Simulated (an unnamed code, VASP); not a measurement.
## Hf3Si5O16 in VASP and in the unnamed code

```xyz
24
Lattice="6.6465 0.0000 0.0000 0.0000 6.6465 0.0000 0.0000 0.0000 6.0147" Properties=species:S:1:pos:R:3 pbc="T T T"
Hf   -0.0076   -0.0202   -0.0065
Hf   -0.1348    3.3004    1.4896
Hf    3.3136    0.0252    4.5438
Si    2.9142    3.6413    2.4450
Si    0.1880    3.3189    4.4816
Si    3.2911    0.0036    1.5163
Si   -0.0177   -0.0141    3.0049
Si    3.3233    3.3276   -0.0854
O     0.0207    5.4015    1.9110
O     3.3946    1.9607    5.1557
O     1.5565    3.3514    3.4288
O     4.5755   -0.0490    0.5076
O     2.0768   -0.0425    0.4242
O     5.6906    3.3089    3.3646
O     0.0194    1.2163    1.9089
O     3.4193    4.6156    5.0111
O     2.0137    3.3937    1.0322
O     5.4001   -0.0273    4.0879
O     0.0190    4.5179    5.5939
O     3.2468    1.1675    2.6459
O     0.0709    2.0961    5.5792
O     3.1888    5.3021    2.5576
O     1.1957   -0.0374    4.1093
O     4.3148    3.3580    1.3122
```

Alike in both runs: task single point; functional PBE; k mesh 1 × 1 × 1; occupations fermi-dirac, width 0.01 eV; no spin polarisation.

|  | VASP | unnamed code |
| --- | --- | --- |
| version | VASP 6.6.1 | unnamed code |
| potentials or method | VASP PAW PBE potentials, release 64 (Hf_pv, Si, O) | plane-wave PAW DFT |
| plane-wave cutoff (eV) | 520 | 420 |
| valence electrons in the cell | 146 | 194 |

|  | VASP | unnamed code | unnamed code less VASP |
| --- | --- | --- | --- |
| rms of the force components (eV/Å) | 0.224 | 0.253 | +0.0284 |

VASP's potentials hold 146 valence electrons a cell and the unnamed code's 194, so a difference there can come from the potentials and not from the codes.

The k mesh is coarse, so the values compare programs but aren't converged. Spin-orbit coupling is off throughout.

Time and hardware:

|  | VASP | unnamed code |
| --- | --- | --- |
| wall time | not given | 0.74 s |
| run on | 1 core | 8 threads |
| processor | AMD EPYC (Zen 3) | Intel Xeon 6975P-C (Granite Rapids) |
| launch command | `mpirun -np 1 vasp_gam > vasp.out` | `dft run input.yaml --threads 8 --pin off --max-ram 18841MiB --backend cpu --events-out ev --progress --plain --runs-dir out` |

Each time is that of a single run on a shared host, so it is rough. A time includes anything else that the run computed. The unnamed code was a development build. These times show the scale of the cost.
